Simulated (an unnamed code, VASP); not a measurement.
# Li3BrO: VASP beside the unnamed code

One calculation is typed for both programs; each brings its own data sets and cutoff. How far apart do they land?

Calculated with the unnamed code; plane waves, with VASP 6.6.1 beside it; single point at PBE-EpsX with an exact-exchange share of 0.27 and single point at PBE0.

**1. Set-up**

It takes space group Pm-3m (No. 221, cubic). The conventional cell has a = 3.949 Å, b = 3.949 Å, c = 3.949 Å, α = 90.00°, β = 90.00°, γ = 90.00°. Br has 12 Li at 2.79 Å nearest. O has 6 Li at 1.97 Å nearest. Nearest to Li lie 2 O at 1.97 Å and 8 Li at 2.79 Å and 4 Br at 2.79 Å. Farther neighbours and most contacts between anions are not listed.

Coordinates:

```cif
data_structure
_symmetry_space_group_name_H-M 'P 1'
_symmetry_Int_Tables_number 1
_cell_length_a 3.9486
_cell_length_b 3.9486
_cell_length_c 3.9486
_cell_angle_alpha 90.000
_cell_angle_beta 90.000
_cell_angle_gamma 90.000
_cell_volume 61.57
loop_
_atom_site_label
_atom_site_type_symbol
_atom_site_fract_x
_atom_site_fract_y
_atom_site_fract_z
_atom_site_occupancy
Br1 Br 0.50000 0.50000 0.50000 1
O2 O 0.00000 0.00000 0.00000 1
Li3 Li 0.50000 0.00000 0.00000 1
Li4 Li 0.00000 0.00000 0.50000 1
Li5 Li 0.00000 0.50000 0.00000 1
```

**2. The unnamed code: single point, PBE-EpsX with an exact-exchange share of 0.27**

The unnamed code runs on its default PAW (the set named soft_2) files.

A single point gives forces, pressure and levels at one fixed geometry, so differences don't come from the geometry; what else differs is listed under the comparison.

input.yaml

```yaml
crystal:
  lattice:
    - [3.948643, 0.0, 0.0]
    - [0.0, 3.948643, 0.0]
    - [0.0, 0.0, 3.948643]
  atoms:
    - { symbol: Br, position: [0.5, 0.5, 0.5] }
    - { symbol: O, position: [0.0, 0.0, 0.0] }
    - { symbol: Li, position: [0.5, 0.0, 0.0] }
    - { symbol: Li, position: [0.0, 0.0, 0.5] }
    - { symbol: Li, position: [0.0, 0.5, 0.0] }
hamiltonian:
  xc: { exchange: pbe, correlation: pbe, exx: { coeff: 0.27 } }
  pseudopotentials: { kind: paw }
kpoints:
  mp_grid: { grid: [4, 4, 4] }
scf:
  occupations: { method: gaussian, width: 0.01 }
  n_extra_bands: 5
output:
  forces: true
  stress: true
  eigenvalues: true
```

The run is started by

```bash
$ dft run input.yaml --threads 4 --pin off --max-ram 9216MiB --backend cpu --events-out ev --progress --plain --runs-dir out
```

Numbers of over 12 decimals in the logs are rounded to 6 here.

What it wrote:

```text
Warning: output.stress: scf.convergence.dr2_threshold = 1e-7 eV (the SCF's general default) is looser than the 5e-10 eV advised for a printed stress (1e-10 eV for each atom of the cell: 5). What an SCF threshold leaves in a stress goes as its square root, and in the free energy as the threshold itself, and one threshold admits the most on a small cell: [figures from the program's tests cut] Set scf.convergence.dr2_threshold to 5e-10 eV or tighter. The threshold is an SCF's pass mark: one that does not reach it within its budget of iterations ends unconverged, or closes short of it on a stop that the run arms, and scf.convergence.dr2_threshold's page says what that costs each kind of run
Warning: output.stress: scf.exx.energy_threshold = 1e-6 eV is looser than the 5e-8 eV advised for a stress under a hybrid functional (1e-8 eV for each atom of the cell: 5). Every SCF of the exchange loop can meet its threshold on dr2 while the loop round them stops early: no threshold on dr2 bounds what that leaves in the stress. Set scf.exx.energy_threshold to 5e-8 eV or tighter. The threshold is the loop's pass mark: a loop that does not reach it within its budget of cycles ends unconverged, and scf.exx.energy_threshold's page has the law
scf.n_extra_bands = 5 over 11 filled bands (N_el = 22.0): the run solves 16 bands
Engine: dft, aarch64-unknown-linux-gnu
Pseudopotentials: kind: paw
Pseudopotential: Br, paw, valence charge 7, recommended cutoff 420 eV (normal), Br.paw
Pseudopotential: O, paw, valence charge 6, recommended cutoff 420 eV (normal), O.paw
Pseudopotential: Li, paw, valence charge 3, recommended cutoff 420 eV (normal), Li.paw
Functional definition: unnamed
  parameter a_1 = 0.27
  exchange = (1 - a_1)*pbe_x + a_1*exact_x
  correlation = pbe_c
Crystal: 5 atoms, lattice volume = 61.566 Å³
Basis set: ecut = 420 eV, 1213 PW (Γ), exchange–correlation on 54×54×54 points (8 copies of the dense FFT grid, shifted against one another)
Bands: 16, of which v1, the nominal top of the filled ones, is band 11 counted from 1 (10 counted from 0)
Symmetry: 48 space group operations
Space group: Pm-3m (ITA 221), of the structure as read, at distance tolerance 3.9e-5 Å
k-points: 10 of 64
Non-local potential: Br, projectors of the file, l = 0: 2, l = 1: 2, l = 2: 2
Non-local potential: O, projectors of the file, l = 0: 2, l = 1: 2, l = 2: 1
Non-local potential: Li, projectors of the file, l = 0: 3, l = 1: 2, l = 2: 1
PAW form: soft (Blöchl's): semilocal exchange-correlation on the pseudo side does not see the compensation charge
PAW frozen core: Br, regenerated for the run's functional, and the local potential with it (the file was generated under x = pbe(κ = 0.804, μ = 0.219515), c = pbe(β = 0.066725))
PAW frozen core: O, regenerated for the run's functional, and the local potential with it (the file was generated under x = pbe(κ = 0.804, μ = 0.219515), c = pbe(β = 0.066725))
PAW one-centre angular grid: Br, 110 points (default); XC on 64 Gauss nodes
PAW one-centre angular grid: O, 110 points (default); XC on 64 Gauss nodes
PAW one-centre angular grid: Li, 110 points (default); XC on 64 Gauss nodes
Initial density: superposition of atomic densities (neutral atoms: chi_scale 0, normalization atom), corrected by the library's trained network
Initial wavefunctions: pseudopotential atomic-orbital guess
Functional: x = pbe(κ = 0.804, μ = 0.219515), c = pbe(β = 0.066725), warm-up for x = 0.73 pbe(κ = 0.804, μ = 0.219515) + 0.27 exact, c = pbe(β = 0.066725)
SCF iter   1: F=—  HF=-3970.672665 eV  |F-HF|=—  |Δ(HF+E_count)|=         —  Δρ=9.89e-4  dr2=5.34e-4  ethr=1.77e-3  ⟨swp⟩=2.1  Hψ=1112  notcnv=0
preconditioner: auto → none  [insulator: Δε(μ)=4.423 eV  Ē_g=12.614 eV  σ=0.010 eV  W_gap=1.00  n_scr=18 (ndim 8)  ℏωp=18.9 eV  f_vac=0.000  D(μ)=0.00/eV (n_scr^D=0)]
iter 2 solved again at ethr=2.09e-7 eV; its pass at ethr=2.43e-6 eV (dr2=4.60e-5 eV) is discarded
SCF iter   2: F=-3970.672864 eV  HF=-3970.672780 eV  |F-HF|=8.41e-5  |Δ(HF+E_count)|=   1.15e-4  Δρ=3.58e-4  dr2=4.51e-5  ethr=2.09e-7  ⟨swp⟩=2.3  Hψ=717  notcnv=0  defer=2
SCF 1 stopped early in 2 iterations: F = -3970.672864 eV  dr2 = 4.51e-5
  greatest PAW one-centre occupation: 1.000 electrons in one spin orbital (limit 2), on the Li atom at site 4 (counted from 0), in its partial waves of l = 0
Initial density: handed on by an earlier stage of this run
Initial wavefunctions: those handed on with the density
Functional: x = 0.73 pbe(κ = 0.804, μ = 0.219515) + 0.27 exact, c = pbe(β = 0.066725)
Frozen-core exchange: fock
SCF iter   1: F=—  HF=-3972.977224 eV  |F-HF|=—  |Δ(HF+E_count)|=         —  Δρ=5.25e-3  dr2=2.05e-2  ethr=2.05e-6  ⟨swp⟩=6.7  Hψ=768  notcnv=0
preconditioner: auto → none  [insulator: Δε(μ)=6.889 eV  Ē_g=15.543 eV  σ=0.010 eV  W_gap=1.00  n_scr=18 (ndim 8)  ℏωp=18.9 eV  f_vac=0.000  D(μ)=0.00/eV (n_scr^D=0)]
SCF iter   2: F=—  HF=-3972.971837 eV  |F-HF|=—  |Δ(HF+E_count)|=   5.39e-3  Δρ=4.25e-3  dr2=6.88e-3  ethr=2.05e-6  ⟨swp⟩=4.4  Hψ=549  notcnv=0
SCF iter   3: F=—  HF=-3972.970340 eV  |F-HF|=—  |Δ(HF+E_count)|=   1.50e-3  Δρ=1.29e-3  dr2=2.18e-3  ethr=2.05e-6  ⟨swp⟩=4.1  Hψ=453  notcnv=0
SCF iter   4: F=—  HF=-3972.978367 eV  |F-HF|=—  |Δ(HF+E_count)|=   8.03e-3  Δρ=1.19e-3  dr2=1.21e-3  ethr=2.05e-6  ⟨swp⟩=4.1  Hψ=496  notcnv=0
SCF iter   5: F=—  HF=-3972.978056 eV  |F-HF|=—  |Δ(HF+E_count)|=   3.11e-4  Δρ=4.69e-4  dr2=2.47e-4  ethr=2.05e-6  ⟨swp⟩=3.0  Hψ=308  notcnv=0
SCF iter   6: F=—  HF=-3972.978000 eV  |F-HF|=—  |Δ(HF+E_count)|=   5.63e-5  Δρ=9.90e-5  dr2=2.43e-5  ethr=8.11e-7  ⟨swp⟩=2.8  Hψ=301  notcnv=0
SCF iter   7: F=-3972.978114 eV  HF=-3972.978126 eV  |F-HF|=1.21e-5  |Δ(HF+E_count)|=   1.27e-4  Δρ=9.76e-5  dr2=6.04e-6  ethr=3.49e-8  ⟨swp⟩=4.1  Hψ=439  notcnv=0
SCF 2 stopped early in 7 iterations: F = -3972.978114 eV  dr2 = 6.04e-6
  greatest PAW one-centre occupation: 0.999 electrons in one spin orbital (limit 2), on the Li atom at site 3 (counted from 0), in its partial waves of l = 0
hybrid outer 1: dexx = +9.828e-3 eV, tail = 3.54e-5 eV
Frozen-core exchange: fock
SCF iter   1: F=—  HF=-3972.978564 eV  |F-HF|=—  |Δ(HF+E_count)|=         —  Δρ=7.68e-5  dr2=2.67e-6  ethr=8.05e-7  ⟨swp⟩=3.5  Hψ=365  notcnv=0
preconditioner: auto → none  [insulator: Δε(μ)=6.788 eV  Ē_g=15.494 eV  σ=0.010 eV  W_gap=1.00  n_scr=18 (ndim 8)  ℏωp=18.9 eV  f_vac=0.000  D(μ)=0.00/eV (n_scr^D=0)]
SCF iter   2: F=—  HF=-3972.978564 eV  |F-HF|=—  |Δ(HF+E_count)|=   4.93e-8  Δρ=1.74e-5  dr2=1.42e-7  ethr=1.01e-8  ⟨swp⟩=3.9  Hψ=374  notcnv=0
SCF iter   3: F=—  HF=-3972.978565 eV  |F-HF|=—  |Δ(HF+E_count)|=   2.07e-7  Δρ=5.01e-6  dr2=1.34e-8  ethr=4.80e-10  ⟨swp⟩=3.2  Hψ=338  notcnv=0  defer=2
SCF iter   4: F=-3972.978565 eV  HF=-3972.978565 eV  |F-HF|=7.28e-12  |Δ(HF+E_count)|=  3.35e-10  Δρ=1.05e-6  dr2=1.34e-9  ethr=4.34e-11  ⟨swp⟩=3.3  Hψ=387  notcnv=0
SCF 3 converged in 4 iterations: F = -3972.978565 eV  dr2 = 1.34e-9
  Residual-converged pass: ⟨swp⟩=3.0  Hψ=326  notcnv=0  max |occ|·‖R‖ = 2.3e-6 eV (tolerance 2.4e-6 eV)  dr2=1.33e-9  dr2_onsite=3.59e-11  max |Δocc| = 0.0e0
  greatest PAW one-centre occupation: 0.999 electrons in one spin orbital (limit 2), on the Li atom at site 2 (counted from 0), in its partial waves of l = 0
hybrid outer 2: dexx = +4.288e-7 eV, tail = 1.27e-8 eV, Δε = 3.09e-3 eV (about 7.23e-5 eV left of the loop's levels)
hybrid SCF converged: 2 outer / 11 inner (+2 warm-up), last move |dexx| = 4.29e-7 eV, tail = 1.27e-8 eV
Stability not checked: this state was not tested for a lower state beside it, because the functional holds exact exchange (a hybrid, or Hartree-Fock), whose exchange loop this test does not read (fock_operator; see scf.lower_state_search)
Free energy (F): -3972.978565 eV
Frozen-core exchange: fock
Harris-Foulkes:  -3972.978565 eV  (|F-HF|=7.28e-12)
Internal energy: -3972.978565 eV  (E = F + TS)
E sigma→0 (E₀):  -3972.978565 eV
Fermi energy:    5.698148 eV
--- Per-component energies (eV) ---
  E_band       = -317.074135
  E_kinetic    = 379.477613
  E_local      = -901.498548  (includes V_loc(G=0)·N_el)
  E_nonlocal   = 17.667409
  E_hartree    = 288.059180
  E_xc         = -280.045172
  E_vxc        = -184.156997  (∫ρ·V_xc dr)
  E_exx        = -82.619847  (= α·E_x^exact, valence–valence)
  E_paw        = -2481.292244  (= ΣΔE_a)
  E_vpaw       = -39.444615  (= ΣTr[D̂ρ^β])
  E_aug_tail   = 0.002496  (compensation charges beyond the density's cutoff)
  E_ewald      = -912.329561
  E_core_change = -0.399891  (= ΣΔE_core)
  E_smearing   = -0.000000  (= −TS)
  E_closure    = -0.000001  (closes the sum)
  Σ components = -3972.978565   (vs F -3972.978565, Δ=4.55e-13)
--- Forces (eV/Å), atoms counted from 1 ---
  atom   1  Br    -0.00000000     0.00000000    -0.00000000
  atom   2  O     -0.00000000     0.00000000     0.00000000
  atom   3  Li     0.00000000    -0.00000000     0.00000000
  atom   4  Li     0.00000000    -0.00000000     0.00000000
  atom   5  Li     0.00000000     0.00000000     0.00000000
  max |Σ_I F_I| component: 6.57e-31 eV/Å
--- Stress (GPa, compression-positive) ---
       -0.236905       0.000000       0.000000
       -0.000000      -0.236905       0.000000
        0.000000       0.000000      -0.236905
  P = ⅓ Tr σ = -0.2369 GPa (-2.369 kbar)
--- Band table (eV; the first three rows and the last of 10) ---
  k-point 0: bands = [... 7 lower, -0.7276, 1.9154, 1.9154, 1.9154, 9.3087, 10.8181, 10.8181, 16.6284, ... 1 higher]
  k-point 1: bands = [... 7 lower, -0.3730, 1.3854, 1.5733, 1.5733, 10.1779, 10.5815, 12.7065, 14.0343, ... 1 higher]
  k-point 2: bands = [... 7 lower, 0.2818, 0.9204, 0.9204, 1.1104, 10.3688, 10.9716, 13.1791, 13.1791, ... 1 higher]
  k-point 9: bands = [... 7 lower, -1.4077, 1.2556, 1.2556, 1.2556, 12.9341, 12.9341, 12.9341, 14.4061, ... 1 higher]
```

Elapsed: 8.6 s, on 4 threads of Arm Neoverse V1, shared host; peak memory 0.88 GiB.

The run ends at a pressure of -0.24 GPa.

**3. VASP: single point, PBE-EpsX with an exact-exchange share of 0.27**

The same cell, functional, mesh and smearing now go to VASP, with its own data sets and cutoff.

Lines of VASP's logs that name or quote its potential files are left out.

The run reads the wave functions of an earlier VASP run, which isn't shown here.

INCAR

```
SYSTEM = Li3BrO
PREC = Accurate
ENCUT = 530
EDIFF = 1E-08
NELM = 100
ISMEAR = 0
SIGMA = 0.01
LREAL = .FALSE.
ALGO = Normal
LHFCALC = .TRUE.
AEXX = 0.27
GGA = PE
LASPH = .TRUE.
NBANDS = 17
PRECFOCK = Fast
LORBIT = 11
LWAVE = .TRUE.
LCHARG = .FALSE.
KPAR = 4
```

POSCAR

```
Li3BrO
1.0
    3.9486430000      0.0000000000      0.0000000000
    0.0000000000      3.9486430000      0.0000000000
    0.0000000000      0.0000000000      3.9486430000
Br O Li
1 1 3
Direct
    0.5000000000      0.5000000000      0.5000000000
    0.0000000000      0.0000000000      0.0000000000
    0.5000000000      0.0000000000      0.0000000000
    0.0000000000      0.0000000000      0.5000000000
    0.0000000000      0.5000000000      0.0000000000
```

KPOINTS

```
Automatic mesh
0
Gamma
4 4 4
0 0 0
```

Potentials, in the order of the species: Br, O and Li_sv (PBE family, release 64).

The run is started by

```bash
$ mpirun -np 4 vasp_std
```

What it wrote:

```text
[banner, memory and clock lines left out]
running    4 mpi-ranks, on    1 nodes
 distrk:  each k-point on    1 cores,    4 groups
 distr:  one band on    1 cores,    1 groups

 POSCAR found type information on POSCAR BrO Li
 POSCAR found :  3 types and       5 ions
 LDA part: xc-table for (Slater+PW92), standard interpolation
 found WAVECAR, reading the header
 POSCAR, INCAR and KPOINTS ok, starting setup
 FFT: planning ... GRIDC
 FFT: planning ... GRID_SOFT
 FFT: planning ... GRID
 reading WAVECAR
 the WAVECAR file was read successfully
 initial charge from wavefunction
 entering main loop
       N       E                     dE             d eps       ncg     rms          rms(c)
DAV:   1    -0.259715434011E+02   -0.25972E+02   -0.20021E+00   484   0.109E+01    0.150E+00
DAV:   2    -0.259789644312E+02   -0.74210E-02   -0.14658E-01   408   0.316E+00    0.110E+00
DAV:   3    -0.259723602858E+02    0.66041E-02   -0.39243E-02   404   0.124E+00    0.665E-01
DAV:   4    -0.259709961461E+02    0.13641E-02   -0.27249E-03   460   0.379E-01    0.387E-01
DAV:   5    -0.259700382810E+02    0.95787E-03   -0.19887E-03   439   0.335E-01    0.209E-01
DAV:   6    -0.259699296960E+02    0.10858E-03   -0.41320E-04   517   0.146E-01    0.126E-01
DAV:   7    -0.259698701161E+02    0.59580E-04   -0.78932E-05   592   0.628E-02    0.746E-02
DAV:   8    -0.259698594522E+02    0.10664E-04   -0.35076E-05   508   0.386E-02    0.433E-02
DAV:   9    -0.259698572147E+02    0.22375E-05   -0.42560E-06   583   0.181E-02    0.247E-02
DAV:  10    -0.259698567704E+02    0.44428E-06   -0.18677E-06   441   0.127E-02    0.142E-02
DAV:  11    -0.259698569453E+02   -0.17495E-06   -0.49821E-07   548   0.660E-03    0.837E-03
DAV:  12    -0.259698570919E+02   -0.14652E-06   -0.17803E-07   461   0.359E-03    0.497E-03
DAV:  13    -0.259698572069E+02   -0.11507E-06   -0.74470E-08   433   0.231E-03    0.293E-03
DAV:  14    -0.259698572736E+02   -0.66638E-07   -0.19686E-08   296   0.139E-03    0.175E-03
DAV:  15    -0.259698573090E+02   -0.35415E-07   -0.94739E-09   244   0.103E-03    0.105E-03
DAV:  16    -0.259698573283E+02   -0.19354E-07   -0.41899E-09   224   0.712E-04    0.637E-04
DAV:  17    -0.259698573380E+02   -0.96959E-08   -0.20297E-09   216   0.474E-04
   1 F= -.25969857E+02 E0= -.25969857E+02  d E =-.220110E-73
 writing wavefunctions
```

From OUTCAR (step 3):

```text
ion  position               nearest neighbor table
   1  0.500  0.500  0.500-
   2  0.000  0.000  0.000-   3 1.97   4 1.97   5 1.97   4 1.97   5 1.97   3 1.97
   3  0.500  0.000  0.000-   2 1.97   2 1.97
   4  0.000  0.000  0.500-   2 1.97   2 1.97
   5  0.000  0.500  0.000-   2 1.97   2 1.97

  LATTYP: Found a simple cubic cell.
 ALAT       =     3.9486430000

 Subroutine GETGRP returns: Found 48 space group operations
 (whereof 48 operations were pure point group operations)

The static configuration has the point symmetry O_h .

 Found     10 irreducible k-points:

   k-points           NKPTS =     10   k-points in BZ     NKDIM =     64   number of bands    NBANDS=     17

   dimension x,y,z NGX =    30 NGY =   30 NGZ =   30
   dimension x,y,z NGXF=    60 NGYF=   60 NGZF=   60

   ENCUT  =  530.0 eV  38.95 Ry    6.24 a.u.   7.41  7.41  7.41*2*pi/ulx,y,z

   NELECT =      22.0000    total number of electrons

 k-points in reciprocal lattice and weights: Automatic mesh
   0.00000000  0.00000000  0.00000000       0.016
   0.25000000  0.00000000  0.00000000       0.094
   0.50000000  0.00000000  0.00000000       0.047
   0.25000000  0.25000000  0.00000000       0.188
   0.50000000  0.25000000  0.00000000       0.188
   0.50000000  0.50000000  0.00000000       0.047
   0.25000000  0.25000000  0.25000000       0.125
   0.50000000  0.25000000  0.25000000       0.188
   0.50000000  0.50000000  0.25000000       0.094
   0.50000000  0.50000000  0.50000000       0.016

  exchange ACFDT corr.  =         0.00000000  see jH, gK, PRB 81, 115126

 average (electrostatic) potential at core
       1 -58.8965       2 -62.8637       3 -54.2767       4 -54.2767       5 -54.2767

 E-fermi :   0.6104

 k-point     1 :       0.0000    0.0000    0.0000
  band No.  band energies     occupation
    ...
      7      -2.5466      2.00000
      8      -2.5466      2.00000
      9       0.0956      2.00000
     10       0.0956      2.00000
     11       0.0956      2.00000
     12       7.4984      0.00000
     13       9.0170      0.00000
     14       9.0170      0.00000
     15      14.9931      0.00000
     16      14.9937      0.00000
    ...

 k-point     2 :       0.2500    0.0000    0.0000
  band No.  band energies     occupation
    ...
      7      -2.1934      2.00000
      8      -2.1934      2.00000
      9      -0.4317      2.00000
     10      -0.2450      2.00000
     11      -0.2450      2.00000
     12       8.3649      0.00000
     13       8.7754      0.00000
     14      10.8992      0.00000
     15      12.2080      0.00000
     16      12.2080      0.00000
    ...

 k-point     3 :       0.5000    0.0000    0.0000
  band No.  band energies     occupation
    ...
      7      -1.5462      2.00000
      8      -1.5462      2.00000
      9      -0.8901      2.00000
     10      -0.8901      2.00000
     11      -0.7072      2.00000
     12       8.5595      0.00000
     13       9.1533      0.00000
     14      11.3552      0.00000
     15      11.3552      0.00000
     16      12.8642      0.00000
    ...

  energy-cutoff  :      530.00
  volume of cell :       61.57
      direct lattice vectors                 reciprocal lattice vectors
     3.948643000  0.000000000  0.000000000     0.253251560  0.000000000  0.000000000
     0.000000000  3.948643000  0.000000000     0.000000000  0.253251560  0.000000000
     0.000000000  0.000000000  3.948643000     0.000000000  0.000000000  0.253251560

 POSITION                                       TOTAL-FORCE (eV/Angst)
 -----------------------------------------------------------------------------------
      1.97432      1.97432      1.97432         0.000000      0.000000      0.000000
      0.00000      0.00000      0.00000         0.000000      0.000000      0.000000
      1.97432      0.00000      0.00000         0.000000      0.000000      0.000000
      0.00000      0.00000      1.97432         0.000000      0.000000      0.000000
      0.00000      1.97432      0.00000         0.000000      0.000000      0.000000
 -----------------------------------------------------------------------------------
    total drift:                                0.000000      0.000000      0.000000

  FREE ENERGIE OF THE ION-ELECTRON SYSTEM (eV)
  ---------------------------------------------------
  free  energy   TOTEN  =       -25.9698573380 eV

  energy  without entropy=      -25.9698573380  energy(sigma->0) =      -25.96985734

 total charge
# of ion       s       p       d       tot
------------------------------------------
    1        1.597   3.368   0.009   4.973
    2        1.544   3.504   0.000   5.048
    3        2.021   0.064   0.000   2.085
    4        2.021   0.064   0.000   2.085
    5        2.021   0.064   0.000   2.085
--------------------------------------------------
tot          9.205   7.063   0.009  16.277

[... 3 further parts left out ...]
```

(Part 1 of 2 ends here.)

[Lines on the potential files, build, host, timing and source positions are cut from VASP's logs without a mark.]

[Logs are printed without paths, hosts, clocks, repeated set-up lines and the standing remarks that a program may print on its own settings, such as how far it seeks lower states.]

[Hosts, paths, dates, database ids (printed as entryN), source tags and the programs' standing remarks are cut or masked in the printed files.]
